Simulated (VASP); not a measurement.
# K2Pd (P1) in VASP: reference runs

Aim: a first look at K2Pd with PBE, on the cell as given.

Everything below comes from runs of VASP 6.6.1. Logs are shortened: lines on timing, memory, paths and dates and some standing lists are left out, and cuts for length are marked.

## (1) The cell of the first run

The typed cell holds 6 atoms: a = 5.667 Å, b = 5.667 Å, c = 7.331 Å, α = 90.00°, β = 90.00°, γ = 90.00°.

The cell comes from a database or a generator and needn't be the stable form of this composition.

## (2) Single point, PBE (all atoms moved at random, sigma 0.4 Å a component)

File INCAR:

```
SYSTEM = K2Pd
ALGO = Normal ; EDIFF = 1E-7
ENCUT = 520 ; GGA = PE
ISIF = 2 ; ISMEAR = -1
LASPH = .TRUE. ; LCHARG = .FALSE.
LREAL = .FALSE. ; LWAVE = .FALSE.
NBANDS = 37 ; NELM = 60
PREC = Accurate ; SIGMA = 0.05
```

File KPOINTS:

```
k-points
0
G
  5 5 4
  0 0 0
```

File POSCAR:

```
K2Pd
1.0
    5.6670870000      0.0000000000      0.0000000000
    0.0000000000      5.6670870000      0.0000000000
    0.0000000000      0.0000000000      7.3306320000
K Pd
4 2
Direct
    0.0414685500      0.4576489100      0.3162241100
    0.0137750800      0.5360762000      0.7040177500
    0.3908715500      0.9666525100      0.2251634100
    0.6070503400      0.9395585100      0.7637349500
    0.0009645500      0.0382758800      0.0390381700
    0.9458699300      0.0617879800      0.4518216000
```

Potentials or basis: VASP PAW PBE potentials, release 64 (K_sv, Pd).

Command:

```
$ cat potpaw_PBE.64/K_sv/POTCAR potpaw_PBE.64/Pd/POTCAR > POTCAR
$ mpirun -np 1 vasp_std > vasp.out
```

OUTCAR:

```text
SYSTEM = K2Pd
   EDIFF = 1E-7
   ENCUT = 520
   GGA = PE
   ISIF = 2
   ISMEAR = -1
   LASPH = .TRUE.
   LREAL = .FALSE.
   NELM = 60
   PREC = Accurate

 ion  position               nearest neighbor table
   1  0.041  0.458  0.316-   6 2.51   2 2.88   5 3.14   3 3.48   3 3.56   6 3.61
   2  0.014  0.536  0.704-   1 2.88   4 3.28   6 3.28   6 3.53
   3  0.391  0.967  0.225-   5 2.63   6 3.07   1 3.48   1 3.56   6 3.60   4 3.60
   4  0.607  0.940  0.764-   5 3.06   6 3.07   2 3.28   3 3.60
   5  0.001  0.038  0.039-   3 2.63   6 3.04   4 3.06   1 3.14
   6  0.946  0.062  0.452-   1 2.51   5 3.04   4 3.07   3 3.07   2 3.28   2 3.53   3 3.60   1 3.61

  LATTYP: Found a simple tetragonal cell.
 ALAT       =     5.6670870000
 C/A-ratio  =     1.2935449906

  Lattice vectors:

 A1 = (   5.6670870000,   0.0000000000,   0.0000000000)
 A2 = (   0.0000000000,   5.6670870000,   0.0000000000)
 A3 = (   0.0000000000,   0.0000000000,   7.3306320000)

Analysis of symmetry for initial positions (statically):
=====================================================================
 Subroutine PRICEL returns:
 Original cell was already a primitive cell.

 Routine SETGRP: Setting up the symmetry group for a
 simple tetragonal supercell.

 Subroutine GETGRP returns: Found  1 space group operations
 (whereof  1 operations were pure point group operations)
 out of a pool of 16 trial point group operations.

The static configuration has the point symmetry C_1 .

Analysis of symmetry for dynamics (positions and initial velocities):
=====================================================================
 Subroutine PRICEL returns:
 Original cell was already a primitive cell.

 Routine SETGRP: Setting up the symmetry group for a
 simple tetragonal supercell.

 Subroutine GETGRP returns: Found  1 space group operations
 (whereof  1 operations were pure point group operations)
 out of a pool of 16 trial point group operations.

The dynamic configuration has the point symmetry C_1 .

 Subroutine INISYM returns: Found  1 space group operations
 (whereof  1 operations are pure point group operations),
 and found     1 'primitive' translations

----------------------------------------------------------------------------------------

                                     Primitive cell

  volume of cell :     235.4297

  direct lattice vectors                    reciprocal lattice vectors
     5.667087000  0.000000000  0.000000000     0.176457499  0.000000000  0.000000000
     0.000000000  5.667087000  0.000000000     0.000000000  0.176457499  0.000000000
     0.000000000  0.000000000  7.330632000     0.000000000  0.000000000  0.136413886

  length of vectors
     5.667087000  5.667087000  7.330632000     0.176457499  0.176457499  0.136413886

  position of ions in fractional coordinates (direct lattice)
     0.041468550  0.457648910  0.316224110
     0.013775080  0.536076200  0.704017750
     0.390871550  0.966652510  0.225163410
     0.607050340  0.939558510  0.763734950
     0.000964550  0.038275880  0.039038170
     0.945869930  0.061787980  0.451821600

  ion indices of the primitive-cell ions
   primitive index   ion index
                 1           1
                 2           2
                 3           3
                 4           4
                 5           5
                 6           6

----------------------------------------------------------------------------------------

 KPOINTS: k-points

Automatic generation of k-mesh.
 Grid dimensions read from file:
 generate k-points for:    5    5    4

 Generating k-lattice:

  Cartesian coordinates                     Fractional coordinates (reciprocal lattice)
     0.035291500  0.000000000  0.000000000     0.200000000  0.000000000  0.000000000
     0.000000000  0.035291500  0.000000000     0.000000000  0.200000000  0.000000000
     0.000000000  0.000000000  0.034103472     0.000000000  0.000000000  0.250000000

  Length of vectors
     0.035291500  0.035291500  0.034103472

  Shift w.r.t. Gamma in fractional coordinates (k-lattice)
     0.000000000  0.000000000  0.000000000

 Subroutine IBZKPT returns following result:
 ===========================================

 Found     51 irreducible k-points:

 Following reciprocal coordinates:
            Coordinates               Weight
  0.000000  0.000000  0.000000      1.000000
  0.200000  0.000000  0.000000      2.000000
  0.000000  0.200000  0.000000      2.000000
  0.400000  0.000000  0.000000      2.000000
  0.000000  0.400000  0.000000      2.000000
  0.200000  0.200000  0.000000      2.000000
[... 16 lines left out ...]
  0.200000  0.200000  0.250000      2.000000
 -0.200000  0.200000  0.250000      2.000000
 [... further k-points ...]
   k-points           NKPTS =     51   k-points in BZ     NKDIM =     51   number of bands    NBANDS=     37
   number of dos      NEDOS =    301   number of ions     NIONS =      6
   total plane-waves  NPLWV =  98784
   dimension x,y,z NGX =    42 NGY =   42 NGZ =   56
   dimension x,y,z NGXF=    84 NGYF=   84 NGZF=  112
   ions per type =               4   2
   NGX,Y,Z   is equivalent  to a cutoff of  12.32, 12.32, 12.70 a.u.
   NGXF,Y,Z  is equivalent  to a cutoff of  24.64, 24.64, 25.40 a.u.
 SYSTEM =  K2Pd
   PREC   = accura    normal or accurate (medium, high low for compatibility)
   ISTART =      0    job   : 0-new  1-cont  2-samecut
   ICHARG =      2    charge: 1-file 2-atom 10-const
   ISPIN  =      1    spin polarized calculation?
   LNONCOLLINEAR =      F non collinear calculations
   LSORBIT =      F    spin-orbit coupling
   LASPH  =      T    aspherical Exc in radial PAW
   ENCUT  =  520.0 eV  38.22 Ry    6.18 a.u.  10.54 10.54 13.63*2*pi/ulx,y,z
   NELM   =     60;   NELMIN=  2; NELMDL= -5     # of ELM steps
   EDIFF  = 0.1E-06   stopping-criterion for ELM
   LREAL  =      F    real-space projection
   EDIFFG = 0.1E-05   stopping-criterion for IOM
   NSW    =      0    number of steps for IOM
   IBRION =     -1    ionic relax: 0-MD 1-quasi-New 2-CG
   NFREE  =      0    steps in history (QN), initial steepest desc. (CG)
   ISIF   =      2    stress and relaxation
   ISYM   =      2    0-nonsym 1-usesym 2-fastsym
   POTIM  = 0.5000    time-step for ionic-motion
   TEBEG  =    0.0;   TEEND  =   0.0 temperature during run
   PSTRESS=    0.0 pullay stress
   NELECT =      56.0000    total number of electrons
   NUPDOWN=      -1.0000    fix difference up-down
   EMIN   =  10.00;   EMAX   =-10.00  energy-range for DOS
   EFERMI =   0.00;   METHOD = LEGACY
   ISMEAR =    -1;   SIGMA  =   0.05  broadening in eV -4-tet -1-fermi 0-gaus
   EFERMI_NEDOS =   21; number of points for ismear=-14 and -15
   IALGO  =     38    algorithm
   IMIX   =      4    mixing-type and parameters
     AMIX     =   0.40;   BMIX     =  1.00
     AMIX_MAG =   1.60;   BMIX_MAG =  1.00
  volume/ion in A,a.u.               =      39.24       264.79
  Fermi-wavevector in a.u.,A,eV,Ry     =   1.014341  1.916826 13.998854  1.028887
  Thomas-Fermi vector in A             =   2.147562
   LORBIT       =      0    0 simple, 1 ext, 2 COOP (PROOUT), +10 PAW based schemes
   GGA     = PE    functional components
   LHFCALC =     F    Hartree Fock is set to
   AEXX    =    0.0000 exact exchange contribution
   IVDW    =     0    specifies the selected vdW correction
   LEPSILON=     F    determine dielectric tensor
   LRPA    =     F    only Hartree local field effects (RPA)
 non-spin polarized calculation
  energy-cutoff  :      520.00
  volume of cell :      235.43
 maximum number of plane-waves:      6371
 NGX is ok and might be reduce to    42
   NGX = 21   NGY = 21   NGZ = 27

 number of electron      56.0000001 magnetization

 Free energy of the ion-electron system (eV)
  ---------------------------------------------------
  ext. energy  EPLUGINS =         0.00000000
  ---------------------------------------------------
  free energy    TOTEN  =       -12.34298325 eV

  energy without entropy =      -12.32327870  energy(sigma->0) =      -12.33313098

 E-fermi :   1.3427     XC(G=0):  -7.2751

 val. band max:        1.3297752634   @ k =  -0.4000  -0.4000   0.2500
 cond. band min:       1.3507363040   @ k =   0.4000   0.4000   0.2500
 fundamental gap:      0.0209610406
 Fermi energy:         1.3427136365

 k-point     1 :       0.0000    0.0000    0.0000
  band No.  band energies     occupation
      1     -30.5348      2.00000
      2     -30.0962      2.00000
      3     -30.0853      2.00000
      4     -29.7488      2.00000
      5     -14.4563      2.00000
      6     -14.1528      2.00000
[... 29 lines left out ...]
     36       5.0511      0.00000
     37       5.1776      0.00000

 k-point     2 :       0.2000    0.0000    0.0000
  band No.  band energies     occupation
      1     -30.5346      2.00000
      2     -30.0965      2.00000
      3     -30.0850      2.00000
      4     -29.7489      2.00000
      5     -14.4560      2.00000
      6     -14.1526      2.00000
[... 29 lines left out ...]
     36       5.0970      0.00000
     37       5.4798      0.00000

 k-point     3 :       0.0000    0.2000    0.0000
  band No.  band energies     occupation
      1     -30.5346      2.00000
      2     -30.0966      2.00000
      3     -30.0844      2.00000
      4     -29.7495      2.00000
      5     -14.4549      2.00000
      6     -14.1527      2.00000
[... 29 lines left out ...]
     36       5.1898      0.00000
     37       5.4041      0.00000

 k-point     4 :       0.4000    0.0000    0.0000
  band No.  band energies     occupation
      1     -30.5343      2.00000
      2     -30.0970      2.00000
      3     -30.0846      2.00000
      4     -29.7489      2.00000
      5     -14.4556      2.00000
      6     -14.1521      2.00000
[... 29 lines left out ...]
     36       4.7842      0.00000
     37       5.1070      0.00000
[... 683 lines left out ...]
      1     -30.5339      2.00000
      2     -30.0968      2.00000
      3     -30.0835      2.00000
      4     -29.7506      2.00000
      5     -14.4436      2.00000
      6     -14.1513      2.00000
[... 29 lines left out ...]
     36       5.1389      0.00000
     37       5.3348      0.00000

 k-point    23 :       0.2000    0.2000    0.2500
  band No.  band energies     occupation
      1     -30.5342      2.00000
      2     -30.0967      2.00000
      3     -30.0845      2.00000
      4     -29.7496      2.00000
      5     -14.4448      2.00000
      6     -14.1563      2.00000
[... 29 lines left out ...]
     36       5.0849      0.00000
     37       5.3313      0.00000

 k-point    24 :      -0.2000    0.2000    0.2500
  band No.  band energies     occupation
      1     -30.5342      2.00000
      2     -30.0973      2.00000
      3     -30.0838      2.00000
      4     -29.7496      2.00000
      5     -14.4445      2.00000
      6     -14.1511      2.00000
[... 29 lines left out ...]
     36       5.0039      0.00000
     37       5.2956      0.00000

 [... further k-points ...]

------------------------ aborting loop because EDIFF is reached ----------------------------------------

  FORCE on cell =-STRESS in cart. coord.  units (eV):
  Direction    XX          YY          ZZ          XY          YZ          ZX
  --------------------------------------------------------------------------------------
  -------------------------------------------------------------------------------------
  Total        3.4228695      3.6280671      3.0210171      0.1412579     -0.4641428     -0.0488350
  in kB       23.2937678     24.6902059     20.5590282      0.9613072     -3.1586462     -0.3323384
  external PRESSURE =      22.8476673 kB  Pullay stress =       0.0000000 kB

 VOLUME and BASIS-vectors are now :
 -----------------------------------------------------------------------------
  energy-cutoff  :      520.00
  volume of cell :      235.43
      direct lattice vectors                 reciprocal lattice vectors
     5.667087000  0.000000000  0.000000000     0.176457499  0.000000000  0.000000000
     0.000000000  5.667087000  0.000000000     0.000000000  0.176457499  0.000000000
     0.000000000  0.000000000  7.330632000     0.000000000  0.000000000  0.136413886

 POSITION                                       TOTAL-FORCE (eV/Angst)
 -----------------------------------------------------------------------------------
      0.23501      2.59354      2.31812         0.020920      1.482258     -1.465567
      0.07806      3.03799      5.16090         0.230890     -0.148592      1.069774
      2.21510      5.47810      1.65059         1.519589     -0.172874      0.450162
      3.44021      5.32456      5.59866        -0.663518      0.332074      0.002536
      0.00547      0.21691      0.28617        -0.822598     -0.003364     -0.226986
      5.36033      0.35016      3.31214        -0.285284     -1.489503      0.170081
 -----------------------------------------------------------------------------------
    total drift:                                0.000002      0.000022      0.000251

  FREE ENERGIE OF THE ION-ELECTRON SYSTEM (eV)
  ---------------------------------------------------
  free  energy   TOTEN  =       -12.3429832483 eV

  energy  without entropy=      -12.3232787047  energy(sigma->0) =      -12.33313098
```

It took 6.7 min on 1 thread of Intel Xeon Platinum 8259CL at 2.50GHz (Skylake/Cascade Lake), shared host; peak memory 0.53 GiB.

What came out:

```yaml
Free_energy: -12.3430 eV
Pressure: 2.3 GPa
Largest_force: 2.085 eV/Å
Band_gap_on_the_k_mesh: none (metal or under the smearing width)
```

Forces on the atoms (eV/Å):
```
K    0.021  1.482 -1.466
K    0.231 -0.149  1.070
K    1.520 -0.173  0.450
K   -0.664  0.332  0.003
Pd  -0.823 -0.003 -0.227
Pd  -0.285 -1.490  0.170
```

Stress tensor (GPa, compression positive):
```
 2.33  0.10 -0.03
 0.10  2.47 -0.32
-0.03 -0.32  2.06
```

Levels at points of the mesh, in eV from the Fermi level:
```csv
k point,band 24,band 25,band 26,band 27,band 28,band 29,band 30,band 31,band 32,band 33
"(0.00, 0.00, 0.00)",-1.53,-1.35,-1.30,-1.25,0.35,0.50,1.08,2.25,2.38,2.47
"(0.00, 0.00, 0.50)",-1.57,-1.51,-1.32,-1.29,-1.27,1.28,1.73,2.23,2.40,2.50
```

Caveat: forces of over 1 eV/Å show positions far from the minimum, so gaps and moduli don't describe the material at rest.
